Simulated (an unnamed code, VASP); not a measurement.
# Cross-check of MoSe2 between VASP and the unnamed code, part 2 of 2

One calculation is typed for both programs; each brings its own data sets. How far apart do they land? Of the first pair: The structure shown is the start of the unnamed-code relaxation below; VASP solves that cell, so the two are compared at the walk's first step.

VASP 6.6.1 and the unnamed code.

So far: The starting structure; the unnamed code: relaxation, LDA; VASP: single point, LDA, start cell, pair 1.

### 3. VASP: single point, LDA, start cell, pair 1 (continued)

Level of this step: LDA, no spin polarisation; plane waves and PAW (Mo_sv, Se) (VASP).

Numbers of over 12 decimals in the logs are rounded to 6 here.

OUTCAR, selected parts (step 3):

```text
ion  position               nearest neighbor table
   1  0.000  0.000  0.318-   2 2.49   2 2.49   3 2.49   3 2.49   2 2.49   3 2.49
   2  0.333  0.667  0.264-   1 2.49   1 2.49   1 2.49
   3  0.333  0.667  0.371-   1 2.49   1 2.49   1 2.49

  LATTYP: Found a hexagonal cell.
 ALAT       =     3.2880000000
 C/A-ratio  =     9.2001216545

 Subroutine GETGRP returns: Found 12 space group operations
 (whereof  6 operations were pure point group operations)

The static configuration has the point symmetry C_3v.
 The point group associated with its full space group is D_3h.

 Found     10 irreducible k-points:

   k-points           NKPTS =     10   k-points in BZ     NKDIM =     10   number of bands    NBANDS=     19

   dimension x,y,z NGX =    24 NGY =   24 NGZ =  200
   dimension x,y,z NGXF=    48 NGYF=   48 NGZF=  400

   ENCUT  =  400.0 eV  29.40 Ry    5.42 a.u.   5.36  5.36 49.33*2*pi/ulx,y,z

   NELECT =      26.0000    total number of electrons

 k-points in reciprocal lattice and weights: Automatic mesh
   0.00000000  0.00000000  0.00000000       0.016
   0.12500000 -0.00000000  0.00000000       0.094
   0.25000000 -0.00000000  0.00000000       0.094
   0.37500000  0.00000000  0.00000000       0.094
   0.50000000 -0.00000000  0.00000000       0.047
   0.12500000  0.12500000  0.00000000       0.094
   0.25000000  0.12500000  0.00000000       0.188
   0.37500000  0.12500000  0.00000000       0.188
   0.25000000  0.25000000  0.00000000       0.094
   0.37500000  0.25000000  0.00000000       0.094

 dipolmoment           0.000000      0.000000      0.000001 electrons x Angstroem

 average (electrostatic) potential at core
       1 -84.6314       2 -67.2645       3 -67.2645

 E-fermi :  -2.4487

 k-point     1 :       0.0000    0.0000    0.0000
  band No.  band energies     occupation
    ...
      9      -5.5633      2.00000
     10      -4.8871      2.00000
     11      -4.4797      2.00000
     12      -4.4797      2.00000
     13      -3.2984      2.00000
     14      -0.1876      0.00000
     15      -0.1876      0.00000
     16       0.1714      0.00000
     17       0.1714      0.00000
     18       1.7599      0.00000
    ...

 k-point     2 :       0.1250   -0.0000    0.0000
  band No.  band energies     occupation
    ...
      9      -5.6243      2.00000
     10      -5.3399      2.00000
     11      -4.8135      2.00000
     12      -4.0816      2.00000
     13      -3.4056      2.00000
     14      -0.6542      0.00000
     15      -0.6202      0.00000
     16      -0.1580      0.00000
     17       0.1472      0.00000
     18       2.2209      0.00000
    ...

 k-point     3 :       0.2500   -0.0000    0.0000
  band No.  band energies     occupation
    ...
      9      -6.6294      2.00000
     10      -5.4499      2.00000
     11      -4.7669      2.00000
     12      -4.3625      2.00000
     13      -3.9309      2.00000
     14      -1.1693      0.00000
     15      -0.7666      0.00000
     16      -0.5029      0.00000
     17       0.7225      0.00000
     18       2.9523      0.00000
    ...

  Total       -0.4324083     -0.4324084      1.7630306      0.0000000      0.0000000      0.0000000
  in kB       -2.4461601     -2.4461610      9.9735723      0.0000000      0.0000000      0.0000000
  external PRESSURE =       1.6937504 kB  Pullay stress =       0.0000000 kB

  energy-cutoff  :      400.00
  volume of cell :      283.22
      direct lattice vectors                 reciprocal lattice vectors
     3.288000000  0.000000000  0.000000000     0.304136253  0.175593118  0.000000000
    -1.644000000  2.847492000  0.000000000     0.000000000  0.351186237  0.000000000
     0.000000000  0.000000000 30.250000000     0.000000000  0.000000000  0.033057851

 POSITION                                       TOTAL-FORCE (eV/Angst)
 -----------------------------------------------------------------------------------
      0.00000      0.00000      9.61250        -0.000000      0.000000     -0.000000
     -0.00000      1.89833      8.00000         0.000000     -0.000000     -0.576363
     -0.00000      1.89833     11.22500         0.000000     -0.000000      0.576363
 -----------------------------------------------------------------------------------
    total drift:                               -0.000000      0.000007      0.000002

  FREE ENERGIE OF THE ION-ELECTRON SYSTEM (eV)
  ---------------------------------------------------
  free  energy   TOTEN  =       -22.4796301466 eV

  energy  without entropy=      -22.4796301348  energy(sigma->0) =      -22.47963014

 vacuum level on the upper side and lower side of the slab         2.497         2.497

 total charge
# of ion       s       p       d       tot
------------------------------------------
    1        2.288   6.203   4.029  12.520
    2        1.480   2.356   0.069   3.906
    3        1.480   2.356   0.069   3.906
--------------------------------------------------
tot          5.249  10.916   4.167  20.332

[... 3 further parts left out ...]
```

This run has no spin polarisation, so a moment on Mo, if there is one, isn't seen.

### 4. Comparison

Known differences besides the potentials themselves: the two LDA forms differ slightly; the unnamed code cuts the interaction across the vacuum, VASP repeats the sheet with a dipole correction (LDIPOL); the data sets hold 46 valence electrons in the unnamed code (on its default PAW (the set named soft_2) files) and 26 in VASP; the cutoff is 420 eV in the unnamed code and 400 eV in VASP; VASP's log shows a relativistic correction to its local exchange, the unnamed code's none. Total energies have different zeros and are not compared.

Forces (eV/Å; atoms numbered as in POSCAR):

```csv
atom,"unnamed code x, y, z","VASP x, y, z"
Mo1,"0.000, 0.000, 0.000","0.000, 0.000, 0.000"
Se2,"0.000, 0.000, -0.496","0.000, 0.000, -0.576"
Se3,"0.000, 0.000, 0.496","0.000, 0.000, 0.576"
```

The forces differ by 38 meV/Å r.m.s., which is 14.0 % of the r.m.s. force of 0.272 eV/Å (both taken over all components). Where the cell holds vacuum, a pressure given here is an average over it and none of the material.

### 5. The unnamed code: relaxation, LDA

This run makes the geometry at which the two programs are then compared.

The structure compared here is the end of the unnamed-code relaxation.

This is the run of step 2 again, met here at its other cell.

### 6. VASP: single point, LDA, relaxed cell, pair 2

The same cell, functional (in two slightly different forms), mesh and smearing now go to VASP, with its own data sets.

INCAR

```
SYSTEM = MoSe2
PREC = Accurate
ENCUT = 400
EDIFF = 1E-06
NELM = 120
ISMEAR = -1
SIGMA = 0.05
LREAL = .FALSE.
ALGO = Normal
GGA = CA
NBANDS = 19
LASPH = .TRUE.
LORBIT = 11
LWAVE = .FALSE.
LCHARG = .FALSE.
ISIF = 2
LDIPOL = .TRUE.
IDIPOL = 3
DIPOL = 0.5 0.5 0.318
LVHAR = .TRUE.
GGA_COMPAT = .FALSE.
EFERMI = MIDGAP
NELMDL = -8
```

POSCAR

```
MoSe2
1.0
    3.2442399686      0.0000000000      0.0000000000
   -1.6221199843      2.8095942288      0.0000000000
    0.0000000000      0.0000000000     30.2499998040
Mo Se
1 2
Direct
    0.0000000000      0.0000000000      0.3177685971
    0.3333333333      0.6666666667      0.2630275036
    0.3333333333      0.6666666667      0.3725096906
```

KPOINTS

```
Automatic mesh
0
Gamma
8 8 1
0 0 0
```

PAW data sets: Mo_sv and Se (LDA family, release 64).

Started as:

```
$ mpirun -np 1 vasp_std
```

The program printed:

```text
[... set-up lines as in an earlier step ...]
 entering main loop
       N       E                     dE             d eps       ncg     rms          rms(c)
DAV:   1     0.136152489230E+03    0.13615E+03   -0.11525E+04   540   0.830E+02
DAV:   2    -0.129222599148E+02   -0.14907E+03   -0.14594E+03   539   0.201E+02
DAV:   3    -0.234034028367E+02   -0.10481E+02   -0.10437E+02   511   0.510E+01
DAV:   4    -0.235383532026E+02   -0.13495E+00   -0.13451E+00   513   0.618E+00
[...]
DAV:  23    -0.225097034307E+02   -0.28004E-05   -0.43170E-08   316   0.598E-04    0.548E-04
DAV:  24    -0.225097068709E+02   -0.34402E-05   -0.10744E-07   314   0.983E-04    0.160E-04
DAV:  25    -0.225097075873E+02   -0.71641E-06   -0.69163E-09   267   0.325E-04
   1 F= -.22509708E+02 E0= -.22509708E+02  d E =-.708970E-08
```

Parts of OUTCAR (step 6):

```text
  Total        0.1036952      0.1036952      0.1618273      0.0000000      0.0000000      0.0000000
  in kB        0.6025417      0.6025417      0.9403303      0.0000000      0.0000000      0.0000000
  external PRESSURE =       0.7151379 kB  Pullay stress =       0.0000000 kB

 POSITION                                       TOTAL-FORCE (eV/Angst)
 -----------------------------------------------------------------------------------
      0.00000      0.00000      9.61250         0.000000      0.000000     -0.000000
     -0.00000      1.87306      7.95658        -0.000000     -0.000000     -0.077996
     -0.00000      1.87306     11.26842        -0.000000     -0.000000      0.077996
 -----------------------------------------------------------------------------------
    total drift:                               -0.000000     -0.000000      0.000001

  FREE ENERGIE OF THE ION-ELECTRON SYSTEM (eV)
  ---------------------------------------------------
  free  energy   TOTEN  =       -22.5097075873 eV

  energy  without entropy=      -22.5097075802  energy(sigma->0) =      -22.50970758

[... 1 part as in an earlier step ...]

[... 2 further parts left out ...]
[key lines of the parts left out:]
E-fermi :  -2.2524
```

### 7. Comparison

What differs besides the data sets and the points named for the pairs above, as far as they apply: the data sets hold 46 valence electrons in the unnamed code (on its default PAW (the set named soft_2) files) and 26 in VASP. Total energies have different zeros and are not compared.

The two programs side by side:

```csv
quantity,unnamed code,VASP,difference
gap on the k mesh (eV),1.813,1.818,-0.006
```

Forces (eV/Å; atoms numbered as in POSCAR):

| atom | unnamed code x, y, z | VASP x, y, z |
| --- | --- | --- |
| Mo1 | 0.000, 0.000, 0.000 | 0.000, 0.000, 0.000 |
| Se2 | 0.000, 0.000, 0.000 | 0.000, 0.000, -0.078 |
| Se3 | 0.000, 0.000, 0.000 | 0.000, 0.000, 0.078 |

The forces differ by 37 meV/Å r.m.s., where the r.m.s. force is 0.000 eV/Å in the unnamed code and 0.037 eV/Å in VASP: the atoms lie near their places of rest in the unnamed code, so a percentage would say little (all taken over all components). A gap on the mesh is an upper bound, since the band edges may lie between its points. Where the cell holds vacuum, a pressure given here is an average over it and none of the material.

### 8. Summary of results

| Property | Result |
| --- | --- |
| r.m.s. force difference (single point, LDA, start cell, pair 1) | 14 % of the r.m.s. force |
| r.m.s. force difference (single point, LDA, relaxed cell, pair 2) | 37 meV/Å |

In words: The r.m.s. force difference is 14 % of the r.m.s. force (single point, LDA, start cell, pair 1), beyond the 3 % picked in this series as the mark of a large difference. The data sets hold unlike numbers of valence electrons (46 in the unnamed code and 26 in VASP), so part of the differences may come from the potentials. What causes the difference of the single point, LDA, start cell, pair 1 pair stays open here. What causes the difference of the single point, LDA, relaxed cell, pair 2 pair stays open here. How closely two codes agree says nothing of how well the functional describes the real material.

[Lines on the potential files, build, host, timing and source positions are cut from VASP's logs without a mark.]

[Logs are printed without paths, hosts, clocks, repeated set-up lines and the standing remarks that a program may print on its own settings, such as how far it seeks lower states.]

[Hosts, paths, dates, database ids (printed as entryN), source tags and the programs' standing remarks are cut or masked in the printed files.]

[VASP runs that did not converge can be left out without a line of their own.]
